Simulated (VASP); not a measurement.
# LiBH4 (F-43m) in VASP: settings compared

The runs below take LiBH4 through single point, relaxation of cell and atoms, with LDA, r2SCAN.

Everything below comes from runs of VASP 6.6.1. Logs are shortened: lines on timing, memory, paths and dates and some standing lists are left out, and cuts for length are marked.

**1. The crystal as given**

The structure is cubic, space group F-43m (No. 216). Conventional cell: a = 5.539 Å, b = 5.539 Å, c = 5.539 Å, α = 90.00°, β = 90.00°, γ = 90.00°. Li (site symmetry -43m) is surrounded by 12 H at 2.29 Å. B (site symmetry -43m) is surrounded by 4 H at 1.22 Å. H (site symmetry 3m) has 1 B at 1.22 Å as nearest neighbours.

The cell comes from a database or a generator and needn't be the stable form of this composition.

**2. Single point, LDA**

File INCAR:

```
SYSTEM = LiBH4
PREC     = Accurate       ! precision mode
ENCUT    = 520            ! plane-wave cutoff, eV
EDIFF    = 1E-7           ! SCF threshold, eV
ISMEAR   = 0              ! smearing method
SIGMA    = 0.01           ! smearing width, eV
LREAL    = .False.        ! projectors in reciprocal space
LASPH    = .True.         ! aspherical terms in the spheres
NELM     = 80             ! most SCF steps
ALGO     = Normal         ! electronic algorithm
ISIF     = 2              ! what is computed and relaxed
LWAVE    = .False.        ! write WAVECAR
LCHARG   = .True.         ! write CHGCAR
LELF     = .True.         ! ELF
LVHAR    = .True.       
NBANDS   = 14             ! bands
```

File KPOINTS:

```
regular mesh
0
Gamma
  5 5 5
  0 0 0
```

File POSCAR:

```
LiBH4
1.0
    0.0000000000      2.7695969484      2.7695969484
    2.7695969484      0.0000000000      2.7695969484
    2.7695969484      2.7695969484      0.0000000000
Li B H
1 1 4
Direct
    0.0000000000      0.0000000000      0.0000000000
    0.5000000000      0.5000000000      0.5000000000
    0.3730849648      0.3730849648      0.3730849648
    0.8807451056      0.3730849648      0.3730849648
    0.3730849648      0.3730849648      0.8807451056
    0.3730849648      0.8807451056      0.3730849648
```

Potentials or basis: VASP PAW LDA potentials, release 64 (Li_sv, B, H).

Started as:

```console
> cat potpaw_LDA.64/Li_sv/POTCAR potpaw_LDA.64/B/POTCAR potpaw_LDA.64/H/POTCAR > POTCAR
> mpirun -np 1 vasp_std > vasp.out
```

OUTCAR:

```text
SYSTEM = LiBH4
   PREC = Accurate
   ENCUT = 520
   EDIFF = 1E-7
   ISMEAR = 0
   LREAL = .False.
   LASPH = .True.
   NELM = 80
   ISIF = 2

 ion  position               nearest neighbor table
   1  0.000  0.000  0.000-
   2  0.500  0.500  0.500-   3 1.22   4 1.22   5 1.22   6 1.22
   3  0.373  0.373  0.373-   2 1.22
   4  0.881  0.373  0.373-   2 1.22
   5  0.373  0.373  0.881-   2 1.22
   6  0.373  0.881  0.373-   2 1.22

  LATTYP: Found a face centered cubic cell.
 ALAT       =     5.5391938968

  Lattice vectors:

 A1 = (   0.0000000000,   2.7695969484,   2.7695969484)
 A2 = (   2.7695969484,   0.0000000000,   2.7695969484)
 A3 = (   2.7695969484,   2.7695969484,   0.0000000000)

Analysis of symmetry for initial positions (statically):
=====================================================================
 Subroutine PRICEL returns:
 Original cell was already a primitive cell.

 Routine SETGRP: Setting up the symmetry group for a
 face centered cubic supercell.

 Subroutine GETGRP returns: Found 24 space group operations
 (whereof 24 operations were pure point group operations)
 out of a pool of 48 trial point group operations.

The static configuration has the point symmetry T_d .

Analysis of symmetry for dynamics (positions and initial velocities):
=====================================================================
 Subroutine PRICEL returns:
 Original cell was already a primitive cell.

 Routine SETGRP: Setting up the symmetry group for a
 face centered cubic supercell.

 Subroutine GETGRP returns: Found 24 space group operations
 (whereof 24 operations were pure point group operations)
 out of a pool of 48 trial point group operations.

The dynamic configuration has the point symmetry T_d .

 Subroutine INISYM returns: Found 24 space group operations
 (whereof 24 operations are pure point group operations),
 and found     1 'primitive' translations

----------------------------------------------------------------------------------------

                                     Primitive cell

  volume of cell :      42.4893

  direct lattice vectors                    reciprocal lattice vectors
     0.000000000  2.769596948  2.769596948    -0.180531684  0.180531684  0.180531684
     2.769596948  0.000000000  2.769596948     0.180531684 -0.180531684  0.180531684
     2.769596948  2.769596948  0.000000000     0.180531684  0.180531684 -0.180531684

  length of vectors
     3.916801567  3.916801567  3.916801567     0.312690048  0.312690048  0.312690048

  position of ions in fractional coordinates (direct lattice)
     0.000000000  0.000000000  0.000000000
     0.500000000  0.500000000  0.500000000
     0.373084965  0.373084965  0.373084965
     0.880745106  0.373084965  0.373084965
     0.373084965  0.373084965  0.880745106
     0.373084965  0.880745106  0.373084965

  ion indices of the primitive-cell ions
   primitive index   ion index
                 1           1
                 2           2
                 3           3
                 4           4
                 5           5
                 6           6

----------------------------------------------------------------------------------------

 KPOINTS: regular mesh

Automatic generation of k-mesh.
 Grid dimensions read from file:
 generate k-points for:    5    5    5

 Generating k-lattice:

  Cartesian coordinates                     Fractional coordinates (reciprocal lattice)
    -0.036106337  0.036106337  0.036106337     0.200000000  0.000000000  0.000000000
     0.036106337 -0.036106337  0.036106337     0.000000000  0.200000000  0.000000000
     0.036106337  0.036106337 -0.036106337     0.000000000  0.000000000  0.200000000

  Length of vectors
     0.062538010  0.062538010  0.062538010

  Shift w.r.t. Gamma in fractional coordinates (k-lattice)
     0.000000000  0.000000000  0.000000000

 Subroutine IBZKPT returns following result:
 ===========================================

 Found     10 irreducible k-points:

 Following reciprocal coordinates:
            Coordinates               Weight
  0.000000  0.000000  0.000000      1.000000
  0.200000  0.000000  0.000000      8.000000
  0.400000  0.000000  0.000000      8.000000
  0.200000  0.200000  0.000000      6.000000
  0.400000  0.200000  0.000000     24.000000
 -0.400000  0.200000  0.000000     24.000000
 -0.200000  0.200000  0.000000     12.000000
  0.400000  0.400000  0.000000      6.000000
 -0.400000  0.400000  0.000000     12.000000
 -0.400000  0.400000  0.200000     24.000000
   k-points           NKPTS =     10   k-points in BZ     NKDIM =     10   number of bands    NBANDS=     14
   number of dos      NEDOS =    301   number of ions     NIONS =      6
   total plane-waves  NPLWV =  27000
   dimension x,y,z NGX =    30 NGY =   30 NGZ =   30
   dimension x,y,z NGXF=    60 NGYF=   60 NGZF=   60
   ions per type =               1   1   4
   NGX,Y,Z   is equivalent  to a cutoff of  12.73, 12.73, 12.73 a.u.
   NGXF,Y,Z  is equivalent  to a cutoff of  25.47, 25.47, 25.47 a.u.
 SYSTEM =  LiBH4
   PREC   = accura    normal or accurate (medium, high low for compatibility)
   ISTART =      0    job   : 0-new  1-cont  2-samecut
   ICHARG =      2    charge: 1-file 2-atom 10-const
   ISPIN  =      1    spin polarized calculation?
   LNONCOLLINEAR =      F non collinear calculations
   LSORBIT =      F    spin-orbit coupling
   LASPH  =      T    aspherical Exc in radial PAW
   ENCUT  =  520.0 eV  38.22 Ry    6.18 a.u.   7.28  7.28  7.28*2*pi/ulx,y,z
   NELM   =     80;   NELMIN=  2; NELMDL= -5     # of ELM steps
   EDIFF  = 0.1E-06   stopping-criterion for ELM
   LREAL  =      F    real-space projection
   EDIFFG = 0.1E-05   stopping-criterion for IOM
   NSW    =      0    number of steps for IOM
   IBRION =     -1    ionic relax: 0-MD 1-quasi-New 2-CG
   NFREE  =      0    steps in history (QN), initial steepest desc. (CG)
   ISIF   =      2    stress and relaxation
   ISYM   =      2    0-nonsym 1-usesym 2-fastsym
   POTIM  = 0.5000    time-step for ionic-motion
   TEBEG  =    0.0;   TEEND  =   0.0 temperature during run
   PSTRESS=    0.0 pullay stress
   NELECT =      10.0000    total number of electrons
   NUPDOWN=      -1.0000    fix difference up-down
   EMIN   =  10.00;   EMAX   =-10.00  energy-range for DOS
   EFERMI =   0.00;   METHOD = LEGACY
   ISMEAR =     0;   SIGMA  =   0.01  broadening in eV -4-tet -1-fermi 0-gaus
   EFERMI_NEDOS =   21; number of points for ismear=-14 and -15
   IALGO  =     38    algorithm
   IMIX   =      4    mixing-type and parameters
     AMIX     =   0.40;   BMIX     =  1.00
     AMIX_MAG =   1.60;   BMIX_MAG =  1.00
  volume/ion in A,a.u.               =       7.08        47.79
  Fermi-wavevector in a.u.,A,eV,Ry     =   1.010760  1.910060 13.900212  1.021637
  Thomas-Fermi vector in A             =   2.143769
   LORBIT       =      0    0 simple, 1 ext, 2 COOP (PROOUT), +10 PAW based schemes
   GGA     = CA    functional components
   LHFCALC =     F    Hartree Fock is set to
   AEXX    =    0.0000 exact exchange contribution
   IVDW    =     0    specifies the selected vdW correction
   LEPSILON=     F    determine dielectric tensor
   LRPA    =     F    only Hartree local field effects (RPA)
 non-spin polarized calculation
 Gauss-broadening in eV      SIGMA  =   0.01
  energy-cutoff  :      520.00
  volume of cell :       42.49
 maximum number of plane-waves:      1167
 NGX is ok and might be reduce to    30
   NGX = 15   NGY = 15   NGZ = 15

 number of electron      10.0000011 magnetization

 Free energy of the ion-electron system (eV)
  ---------------------------------------------------
  ext. energy  EPLUGINS =         0.00000000
  ---------------------------------------------------
  free energy    TOTEN  =       -25.09329674 eV

  energy without entropy =      -25.09329674  energy(sigma->0) =      -25.09329674

 E-fermi :  -1.5840     XC(G=0):  -8.7774

 val. band max:       -1.6297224278   @ k =   0.0000   0.0000   0.0000
 cond. band min:       4.1633278574   @ k =   0.4000   0.4000   0.0000
 fundamental gap:      5.7930502851
 Fermi energy:        -1.5839756909

 k-point     1 :       0.0000    0.0000    0.0000
  band No.  band energies     occupation
      1     -44.8378      2.00000
      2      -9.9541      2.00000
      3      -1.6297      2.00000
      4      -1.6297      2.00000
      5      -1.6297      2.00000
      6       5.9433      0.00000
      7       7.0028      0.00000
      8       7.0028      0.00000
      9       7.0028      0.00000
     10       8.9108      0.00000
     11      10.8978      0.00000
     12      10.8978      0.00000
     13      10.8978      0.00000
     14      12.9289      0.00000

 k-point     2 :       0.2000    0.0000    0.0000
  band No.  band energies     occupation
      1     -44.8375      2.00000
      2      -9.5824      2.00000
      3      -2.8838      2.00000
      4      -1.7666      2.00000
      5      -1.7666      2.00000
      6       5.3558      0.00000
      7       7.1610      0.00000
      8       7.1610      0.00000
      9       7.2431      0.00000
     10      10.0328      0.00000
     11      10.0328      0.00000
     12      10.0741      0.00000
     13      13.0218      0.00000
     14      15.7077      0.00000
[... 105 lines left out ...]
      1     -44.8364      2.00000
      2      -7.6034      2.00000
      3      -5.6912      2.00000
      4      -3.1796      2.00000
      5      -2.6310      2.00000
      6       4.6508      0.00000
      7       6.0869      0.00000
      8       8.5931      0.00000
      9       9.1014      0.00000
     10      10.2339      0.00000
     11      12.2889      0.00000
     12      13.5310      0.00000
     13      16.3282      0.00000
     14      17.6226      0.00000

 k-point    10 :      -0.4000    0.4000    0.2000
  band No.  band energies     occupation
      1     -44.8364      2.00000
      2      -7.8942      2.00000
      3      -5.3072      2.00000
      4      -3.1839      2.00000
      5      -2.5998      2.00000
      6       5.6995      0.00000
      7       6.4029      0.00000
      8       6.9328      0.00000
      9       8.7555      0.00000
     10      10.5100      0.00000
     11      11.9536      0.00000
     12      13.5792      0.00000
     13      15.7227      0.00000
     14      17.1397      0.00000

------------------------ aborting loop because EDIFF is reached ----------------------------------------

  FORCE on cell =-STRESS in cart. coord.  units (eV):
  Direction    XX          YY          ZZ          XY          YZ          ZX
  --------------------------------------------------------------------------------------
  -------------------------------------------------------------------------------------
  Total       -0.0337359     -0.0337359     -0.0337359     -0.0000000     -0.0000000     -0.0000000
  in kB       -1.2721045     -1.2721045     -1.2721045     -0.0000000     -0.0000000     -0.0000000
  external PRESSURE =      -1.2721045 kB  Pullay stress =       0.0000000 kB

 VOLUME and BASIS-vectors are now :
 -----------------------------------------------------------------------------
  energy-cutoff  :      520.00
  volume of cell :       42.49
      direct lattice vectors                 reciprocal lattice vectors
     0.000000000  2.769596948  2.769596948    -0.180531684  0.180531684  0.180531684
     2.769596948  0.000000000  2.769596948     0.180531684 -0.180531684  0.180531684
     2.769596948  2.769596948  0.000000000     0.180531684  0.180531684 -0.180531684

 POSITION                                       TOTAL-FORCE (eV/Angst)
 -----------------------------------------------------------------------------------
      0.00000      0.00000      0.00000         0.000000      0.000000      0.000000
      2.76960      2.76960      2.76960         0.000000      0.000000      0.000000
      2.06659      2.06659      2.06659        -0.010682     -0.010682     -0.010682
      2.06659      3.47260      3.47260        -0.010682      0.010682      0.010682
      3.47260      3.47260      2.06659         0.010682      0.010682     -0.010682
      3.47260      2.06659      3.47260         0.010682     -0.010682      0.010682
 -----------------------------------------------------------------------------------
    total drift:                               -0.000000     -0.000000     -0.000000

  FREE ENERGIE OF THE ION-ELECTRON SYSTEM (eV)
  ---------------------------------------------------
  free  energy   TOTEN  =       -25.0932967433 eV

  energy  without entropy=      -25.0932967433  energy(sigma->0) =      -25.09329674
```

Run time: 7.8 s. Hardware: 1 thread of AMD EPYC 7R43 (Zen 3), shared host; peak memory 0.1 GiB.

Results:

| Item | Value |
| --- | --- |
| Free energy | -25.0933 eV |
| Largest force | 0.019 eV/Å |
| Band gap on the k mesh | 5.79 eV, indirect (least direct gap 6.30 eV) |

Forces on the atoms (eV/Å):
```
Li   0.000  0.000  0.000
B    0.000  0.000  0.000
H   -0.011 -0.011 -0.011
H   -0.011  0.011  0.011
H    0.011  0.011 -0.011
H    0.011 -0.011  0.011
```

Caveat: the cutoff is under 1.25 times the usual one of these potentials, so pressure, stress and relaxed cells hold a basis-set (Pulay) error; an odd mesh through Γ misses points on the zone boundary, where band edges often lie.

**3. Single point, r2SCAN**

POSCAR is that of step 2.

File INCAR.step1:

```
PREC = Accurate ; ENCUT = 520
ISMEAR = 0 ; SIGMA = 0.01
LREAL = F ; LASPH = T
NELM = 100 ; NBANDS = 14
GGA = PE ; ALGO = Normal
EDIFF = 1E-4 ; LWAVE = T
LCHARG = F
```

File INCAR.step2:

```
PREC = Accurate ; ENCUT = 520
EDIFF = 1E-6 ; ISMEAR = 0
SIGMA = 0.01 ; LREAL = F
LASPH = T ; NELM = 100
ALGO = Normal ; ISIF = 2
LWAVE = F ; LCHARG = T
METAGGA = R2SCAN ; LMIXTAU = T
LELF = T ; LVHAR = T
NBANDS = 14 ; ISTART = 1
```

File KPOINTS:

```
regular mesh
0
Gamma
  6 6 6
```

Potentials or basis: VASP PAW PBE potentials, release 64 (Li_sv, B, H).

Started as:

```console
> cat potpaw_PBE.64/Li_sv/POTCAR potpaw_PBE.64/B/POTCAR potpaw_PBE.64/H/POTCAR > POTCAR
> cp INCAR.step1 INCAR
> mpirun -np 1 vasp_std > vasp.out
> cp INCAR.step2 INCAR
> mpirun -np 1 vasp_std > vasp.out
```

It took 57 s on 1 thread of AMD EPYC 7R43 (Zen 3), shared host; peak memory 0.13 GiB.

The run converged. Its results:

```yaml
Free_energy: -25.3709 eV
Largest_force: 0.329 eV/Å
Band_gap_on_the_k_mesh: 6.42 eV, indirect (least direct gap 7.07 eV)
```

Forces on the atoms (eV/Å):
```
Li   0.000  0.000  0.000
B    0.000  0.000  0.000
H    0.190  0.190  0.190
H    0.190 -0.190 -0.190
H   -0.190 -0.190  0.190
H   -0.190  0.190 -0.190
```

Levels at points of the mesh, in eV from the valence-band top:
| k point | band 1 | band 2 | band 3 | band 4 | band 5 | band 6 | band 7 | band 8 | band 9 | band 10 |
| --- | --- | --- | --- | --- | --- | --- | --- | --- | --- | --- |
| (0.00, 0.00, 0.00) | -45.54 | -8.69 | 0.00 | 0.00 | 0.00 | 8.58 | 9.51 | 9.51 | 9.51 | 11.63 |
| (0.50, 0.00, 0.00) | -45.54 | -7.23 | -3.60 | -0.37 | -0.37 | 6.70 | 9.22 | 9.22 | 12.84 | 13.82 |
| (0.50, 0.50, 0.00) | -45.54 | -6.36 | -4.19 | -1.14 | -1.14 | 6.42 | 8.17 | 12.84 | 12.96 | 12.96 |

Caveat: the cutoff is under 1.25 times the usual one of these potentials, so pressure, stress and relaxed cells hold a basis-set (Pulay) error; the PAW data sets were made with another functional, which shifts forces and pressure a little.

**4. Relaxation of cell and atoms, LDA**

This run uses another cell than the first one, of 7.76 Å³/atom, 1.096 times its volume.

File INCAR:

```
PREC = Accurate ; ENCUT = 600
EDIFF = 1E-6 ; ISMEAR = 0
SIGMA = 0.01 ; LREAL = F
LASPH = T ; NELM = 60
ALGO = Normal ; ISIF = 3
LWAVE = F ; LCHARG = F
GGA = CA ; IBRION = 2
NSW = 60 ; EDIFFG = -0.01
```

File KPOINTS:

```
Automatic mesh
0
Gamma
  5 5 5
```

File POSCAR:

```
LiBH4
1.0
    0.0000000000      2.8553190000      2.8553190000
    2.8553190000      0.0000000000      2.8553190000
    2.8553190000      2.8553190000      0.0000000000
Li B H
1 1 4
Direct
    0.0000000000      0.0000000000      0.0000000000
    0.5000000000      0.5000000000      0.5000000000
    0.3767866708      0.3767866708      0.3767866708
    0.8696399982      0.3767866708      0.3767866708
    0.3767866708      0.3767866708      0.8696399982
    0.3767866708      0.8696399982      0.3767866708
```

Potentials or basis: VASP PAW LDA potentials, release 64 (Li_sv, B, H).

Started as:

```console
> cat potpaw_LDA.64/Li_sv/POTCAR potpaw_LDA.64/B/POTCAR potpaw_LDA.64/H/POTCAR > POTCAR
> mpirun -np 1 vasp_std > vasp.out
```

Wall time 24 s (1 thread of AMD EPYC 7R43 (Zen 3), shared host); peak memory 0.12 GiB.

Results (log left out):

| Property | Result |
| --- | --- |
| Free energy | -25.0989 eV |
| Relaxed volume | 7.08 Å³/atom |
| Relaxed cell | a = 3.916 Å, b = 3.916 Å, c = 3.916 Å, α = 60.00°, β = 60.00°, γ = 60.00° |
| Space group after relaxing (to 0.05 Å) | F-43m (No. 216) |
| Energy gained by relaxing | 6.1 meV/atom |
| Ionic steps | 8 |
| Pressure after relaxing | 0.0 GPa |
| Largest force after relaxing | 0.008 eV/Å |
| Band gap on the k mesh | 5.79 eV, indirect (least direct gap 6.30 eV) |

Forces on the atoms (eV/Å):
```
Li   0.000  0.000  0.000
B    0.000  0.000  0.000
H   -0.005 -0.005 -0.005
H   -0.005  0.005  0.005
H    0.005  0.005 -0.005
H    0.005 -0.005  0.005
```

Step by step:
| step | energy change (eV) | largest force (eV/Å) | pressure (GPa) | volume (Å³) |
| --- | --- | --- | --- | --- |
| 1 | 0.0000 | 0.1419 | -1.80 | 46.56 |
| 2 | -0.0097 | 0.0870 | -1.78 | 45.97 |
| 3 | -0.0286 | 0.0755 | -1.62 | 44.24 |
| 4 | -0.0159 | 0.4054 | -0.75 | 40.92 |
| 5 | -0.0327 | 0.1561 | -1.38 | 43.26 |
| 6 | -0.0357 | 0.1037 | 0.69 | 42.14 |
| 7 | -0.0367 | 0.0142 | -0.03 | 42.51 |
| 8 | -0.0368 | 0.0084 | -0.02 | 42.45 |

Final structure:
```yaml
crystal:
  lattice:
    - [0.00000, 2.76877, 2.76877]
    - [2.76877, 0.00000, 2.76877]
    - [2.76877, 2.76877, 0.00000]
  atoms:
    - { symbol: Li, position: [0.00000, 0.00000, 0.00000] }
    - { symbol: B, position: [0.50000, 0.50000, 0.50000] }
    - { symbol: H, position: [0.37303, 0.37303, 0.37303] }
    - { symbol: H, position: [0.88091, 0.37303, 0.37303] }
    - { symbol: H, position: [0.37303, 0.37303, 0.88091] }
    - { symbol: H, position: [0.37303, 0.88091, 0.37303] }
```

Levels at points of the mesh, in eV from the valence-band top:
| k point | band 2 | band 3 | band 4 | band 5 | band 6 | band 7 | band 8 | band 9 |
| --- | --- | --- | --- | --- | --- | --- | --- | --- |
| (0.00, 0.00, 0.00) | -8.33 | 0.00 | 0.00 | 0.00 | 7.57 | 8.63 | 8.63 | 8.63 |

Caveat: the cutoff is under 1.25 times the usual one of these potentials, so pressure, stress and relaxed cells hold a basis-set (Pulay) error; an odd mesh through Γ misses points on the zone boundary, where band edges often lie.

**5. Overview**

```csv
task,level,potentials or basis,cell,k mesh,cutoff (eV),gap on the mesh (eV),largest force (eV/Å)
single point,LDA,"VASP PAW LDA potentials, release 64 (Li_sv, B, H)","F-43m, 7.08 Å³/atom",5 × 5 × 5,520,5.79,0.02
single point,r2SCAN,"VASP PAW PBE potentials, release 64 (Li_sv, B, H)","F-43m, 7.08 Å³/atom",6 × 6 × 6,520,6.42,0.33
relaxation of cell and atoms,LDA,"VASP PAW LDA potentials, release 64 (Li_sv, B, H)",relaxed,5 × 5 × 5,600,5.79,0.01
```

Alike in all rows: no spin polarisation; smearing gaussian 0.01 eV.

Caveats: the cutoff is under 1.25 times the usual one of these potentials, so pressure, stress and relaxed cells hold a basis-set (Pulay) error; an odd mesh through Γ misses points on the zone boundary, where band edges often lie (some runs); the PAW data sets were made with another functional, which shifts forces and pressure a little (some runs).

Absolute energies hang on the potentials; compare differences alone.
